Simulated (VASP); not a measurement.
# Ta2O5 (Pmmm) in VASP: further runs, part 2 of 2

VASP 6.6.1.

## Step 3: Single point, PBEsol

INCAR reads:

```
SYSTEM = Ta2O5
PREC     = Accurate       ! precision mode
ENCUT    = 700            ! plane-wave cutoff, eV
EDIFF    = 1E-6           ! SCF threshold, eV
ISMEAR   = 0              ! smearing method
SIGMA    = 0.03           ! smearing width, eV
LREAL    = .False.        ! projectors in reciprocal space
LASPH    = .True.         ! aspherical terms in the spheres
NELM     = 120            ! most SCF steps
ALGO     = Normal         ! electronic algorithm
ISIF     = 2              ! what is computed and relaxed
LWAVE    = .False.        ! write WAVECAR
LCHARG   = .True.         ! write CHGCAR
GGA      = PS             ! functional
LELF     = .True.         ! ELF
LVHAR    = .True.       
NBANDS   = 37             ! bands
GGA_COMPAT= .False.
```

KPOINTS reads:

```
regular mesh
0
Gamma
  10 10 6
  0 0 0
```

POSCAR reads:

```
Ta2O5
1.0
    3.6699850995      0.0000000000      0.0000000000
    0.0000000000      3.8590866788      0.0000000000
    0.0000000000      0.0000000000      6.4334824007
Ta O
2 5
Direct
    0.5000000000      0.0000000000      0.5000000000
    0.0000000000      0.0000000000      0.0000000000
    0.5000000000      0.5000000000      0.5000000000
    0.0000000000      0.0000000000      0.6792500371
    0.0000000000      0.5000000000      0.0000000000
    0.5000000000      0.0000000000      0.0000000000
    0.0000000000      0.0000000000      0.3207499629
```

Potentials or basis: VASP PAW PBE potentials, release 64 (Ta_sv_GW, O).

Run with:

```sh
$ cat potpaw_PBE.64/Ta_sv_GW/POTCAR potpaw_PBE.64/O/POTCAR > POTCAR
$ mpirun -np 1 vasp_std > vasp.out
```

OUTCAR:

```text
SYSTEM = Ta2O5
   PREC = Accurate
   ENCUT = 700
   EDIFF = 1E-6
   ISMEAR = 0
   LREAL = .False.
   LASPH = .True.
   NELM = 120
   ISIF = 2
   GGA = PS

 ion  position               nearest neighbor table
   1  0.500  0.000  0.500-   3 1.93   3 1.93   7 2.17   4 2.17   4 2.17   7 2.17
   2  0.000  0.000  0.000-   6 1.83   6 1.83   5 1.93   5 1.93   4 2.06   7 2.06
   3  0.500  0.500  0.500-   1 1.93   1 1.93
   4  0.000  0.000  0.679-   2 2.06   1 2.17   1 2.17
   5  0.000  0.500  0.000-   2 1.93   2 1.93
   6  0.500  0.000  0.000-   2 1.83   2 1.83
   7  0.000  0.000  0.321-   2 2.06   1 2.17   1 2.17

  LATTYP: Found a simple orthorhombic cell.
 ALAT       =     3.6699850995
 B/A-ratio  =     1.0515265251
 C/A-ratio  =     1.7529995971

  Lattice vectors:

 A1 = (   3.6699850995,   0.0000000000,   0.0000000000)
 A2 = (   0.0000000000,   3.8590866788,   0.0000000000)
 A3 = (   0.0000000000,   0.0000000000,   6.4334824007)

Analysis of symmetry for initial positions (statically):
=====================================================================
 Subroutine PRICEL returns:
 Original cell was already a primitive cell.

 Routine SETGRP: Setting up the symmetry group for a
 simple orthorhombic supercell.

 Subroutine GETGRP returns: Found  8 space group operations
 (whereof  8 operations were pure point group operations)
 out of a pool of  8 trial point group operations.

The static configuration has the point symmetry D_2h.

Analysis of symmetry for dynamics (positions and initial velocities):
=====================================================================
 Subroutine PRICEL returns:
 Original cell was already a primitive cell.

 Routine SETGRP: Setting up the symmetry group for a
 simple orthorhombic supercell.

 Subroutine GETGRP returns: Found  8 space group operations
[... 134 lines left out ...]
  volume/ion in A,a.u.               =      13.02        87.84
  Fermi-wavevector in a.u.,A,eV,Ry     =   1.391893  2.630296 26.359467  1.937366
  Thomas-Fermi vector in A             =   2.515688
   LORBIT       =      0    0 simple, 1 ext, 2 COOP (PROOUT), +10 PAW based schemes
   GGA     = PS    functional components
   LHFCALC =     F    Hartree Fock is set to
   AEXX    =    0.0000 exact exchange contribution
   IVDW    =     0    specifies the selected vdW correction
   LEPSILON=     F    determine dielectric tensor
   LRPA    =     F    only Hartree local field effects (RPA)
 non-spin polarized calculation
 Gauss-broadening in eV      SIGMA  =   0.03
  energy-cutoff  :      700.00
  volume of cell :       91.12
 maximum number of plane-waves:      3856
 NGX is ok and might be reduce to    32
   NGX = 15   NGY = 17   NGZ = 27

 number of electron      55.9999995 magnetization

 Free energy of the ion-electron system (eV)
  ---------------------------------------------------
  ext. energy  EPLUGINS =         0.00000000
  ---------------------------------------------------
  free energy    TOTEN  =       -74.08429338 eV

  energy without entropy =      -74.08429338  energy(sigma->0) =      -74.08429338

 E-fermi :   4.4005     XC(G=0): -10.8367

 val. band max:        4.2564468954   @ k =   0.5000   0.5000   0.5000
 cond. band min:       4.5650896700   @ k =   0.5000   0.0000   0.0000
 fundamental gap:      0.3086427746
 Fermi energy:         4.4005311893

 k-point     1 :       0.0000    0.0000    0.0000
  band No.  band energies     occupation
      1     -65.8165      2.00000
      2     -63.3222      2.00000
      3     -32.3166      2.00000
      4     -32.0675      2.00000
      5     -31.9434      2.00000
      6     -30.1343      2.00000
[... 949 lines left out ...]
     36      12.0526      0.00000
     37      12.3704      0.00000

 [... further k-points ...]

------------------------ aborting loop because EDIFF is reached ----------------------------------------

  FORCE on cell =-STRESS in cart. coord.  units (eV):
  Direction    XX          YY          ZZ          XY          YZ          ZX
  --------------------------------------------------------------------------------------
  -------------------------------------------------------------------------------------
  Total        0.2154967      0.1095823     -0.1114972      0.0000000      0.0000000      0.0000000
  in kB        3.7892766      1.9268869     -1.9605578      0.0000000      0.0000000      0.0000000
  external PRESSURE =       1.2518686 kB  Pullay stress =       0.0000000 kB

 VOLUME and BASIS-vectors are now :
 -----------------------------------------------------------------------------
  energy-cutoff  :      700.00
  volume of cell :       91.12
      direct lattice vectors                 reciprocal lattice vectors
     3.669985099  0.000000000  0.000000000     0.272480670  0.000000000  0.000000000
     0.000000000  3.859086679  0.000000000     0.000000000  0.259128670  0.000000000
     0.000000000  0.000000000  6.433482401     0.000000000  0.000000000  0.155436813

 POSITION                                       TOTAL-FORCE (eV/Angst)
 -----------------------------------------------------------------------------------
      1.83499      0.00000      3.21674         0.000000      0.000000      0.000000
      0.00000      0.00000      0.00000         0.000000      0.000000      0.000000
      1.83499      1.92954      3.21674         0.000000      0.000000      0.000000
      0.00000      0.00000      4.36994        -0.000000      0.000000     -0.016905
      0.00000      1.92954      0.00000         0.000000      0.000000      0.000000
      1.83499      0.00000      0.00000         0.000000      0.000000      0.000000
      0.00000      0.00000      2.06354         0.000000      0.000000      0.016905
 -----------------------------------------------------------------------------------
    total drift:                                0.000000      0.000000      0.000000

  FREE ENERGIE OF THE ION-ELECTRON SYSTEM (eV)
  ---------------------------------------------------
  free  energy   TOTEN  =       -74.0842933773 eV

  energy  without entropy=      -74.0842933773  energy(sigma->0) =      -74.08429338
```

OSZICAR:

```text
N       E                     dE             d eps       ncg     rms          rms(c)
DAV:   1     0.554473090321E+03    0.55447E+03   -0.39063E+04 10656   0.189E+03
DAV:   2    -0.521120854745E+02   -0.60659E+03   -0.59133E+03 14245   0.421E+02
DAV:   3    -0.921272618014E+02   -0.40015E+02   -0.39824E+02 13598   0.113E+02
DAV:   4    -0.926885735954E+02   -0.56131E+00   -0.56069E+00 14115   0.135E+01
DAV:   5    -0.927000868531E+02   -0.11513E-01   -0.11512E-01 14063   0.163E+00    0.831E+01
DAV:   6    -0.748185772838E+02    0.17882E+02   -0.72948E+01 11918   0.433E+01    0.142E+02
DAV:   7    -0.758360272415E+02   -0.10174E+01   -0.40307E+00 12808   0.918E+00    0.121E+02
DAV:   8    -0.758181428036E+02    0.17884E-01   -0.71063E+00 11692   0.127E+01    0.192E+02
DAV:   9    -0.742309540663E+02    0.15872E+01   -0.35245E+00 12117   0.121E+01    0.360E+02
DAV:  10    -0.742381640198E+02   -0.72100E-02   -0.83978E-01 13284   0.500E+00    0.205E+02
DAV:  11    -0.741504420320E+02    0.87722E-01   -0.11001E-01 11842   0.184E+00    0.157E+02
DAV:  12    -0.740959975470E+02    0.54444E-01   -0.14122E-01 12434   0.224E+00    0.442E+01
DAV:  13    -0.740839322326E+02    0.12065E-01   -0.53926E-02 12224   0.127E+00    0.730E+00
DAV:  14    -0.740842823866E+02   -0.35015E-03   -0.32719E-03 12437   0.354E-01    0.164E+00
DAV:  15    -0.740842711211E+02    0.11265E-04   -0.68870E-04 12603   0.159E-01    0.134E+00
DAV:  16    -0.740842849396E+02   -0.13819E-04   -0.94051E-05 11999   0.529E-02    0.186E-01
DAV:  17    -0.740842930470E+02   -0.81073E-05   -0.14092E-05 13066   0.201E-02    0.137E-01
DAV:  18    -0.740842933773E+02   -0.33039E-06   -0.13633E-06  7920   0.649E-03
   1 F= -.74084293E+02 E0= -.74084293E+02  d E =-.157238E-13
```

stdout:

```text
POSCAR found type information on POSCAR TaO
 POSCAR found :  2 types and       7 ions
 scaLAPACK will be used
 -----------------------------------------------------------------------------
|                                                                             |
|                                                                             |
|     You enforced a specific xc type in the INCAR file but a different       |
|     I HOPE YOU KNOW WHAT YOU ARE DOING!                                     |
|                                                                             |
 -----------------------------------------------------------------------------

 LDA part: xc-table for (Slater+PW92), standard interpolation
 POSCAR, INCAR and KPOINTS ok, starting setup
 FFT: planning ... GRIDC
 FFT: planning ... GRID_SOFT
 FFT: planning ... GRID
 WAVECAR not read
 entering main loop
```

It took 6.4 min on 1 thread of AMD EPYC 9R45 (Zen 5), shared host; peak memory 0.66 GiB.

Results:

```
Free energy            : -74.0843 eV
Pressure               : 0.1 GPa
Largest force          : 0.017 eV/Å
Band gap on the k mesh : 0.31 eV (least direct gap 0.52 eV)
```

Forces in eV/Å, atoms in the order of the input:
```
Ta   0.000  0.000  0.000
Ta   0.000  0.000  0.000
O    0.000  0.000  0.000
O    0.000  0.000 -0.017
O    0.000  0.000  0.000
O    0.000  0.000  0.000
O    0.000  0.000  0.017
```

Stress tensor (GPa, compression positive):
```
 0.38  0.00  0.00
 0.00  0.19  0.00
 0.00  0.00 -0.20
```

Levels at points of the mesh, in eV from the valence-band top:
```
           k point  band 26  band 27  band 28  band 29  band 30  band 31
(0.00, 0.00, 0.00)    -1.02    -0.86    -0.71     0.42     0.85     1.25
(0.50, 0.00, 0.00)    -1.68    -1.29    -1.26     0.31     0.45     2.39
(0.00, 0.50, 0.00)    -1.62    -1.43    -0.88     0.67     2.15     3.92
(0.50, 0.50, 0.00)    -1.60    -1.02     0.00     0.52     3.50     3.55
(0.00, 0.00, 0.50)    -1.41    -0.88    -0.72     0.87     1.12     1.54
(0.50, 0.00, 0.50)    -1.60    -1.31    -1.10     0.36     0.82     1.49
(0.00, 0.50, 0.50)    -1.67    -1.66    -1.56     1.32     2.78     3.92
(0.50, 0.50, 0.50)    -2.38    -0.94     0.00     0.91     3.28     3.58
```

Caveat: the PAW data sets were made with another functional, which shifts forces and pressure a little; spin-orbit coupling is left out, which moves the levels of the heavy elements.
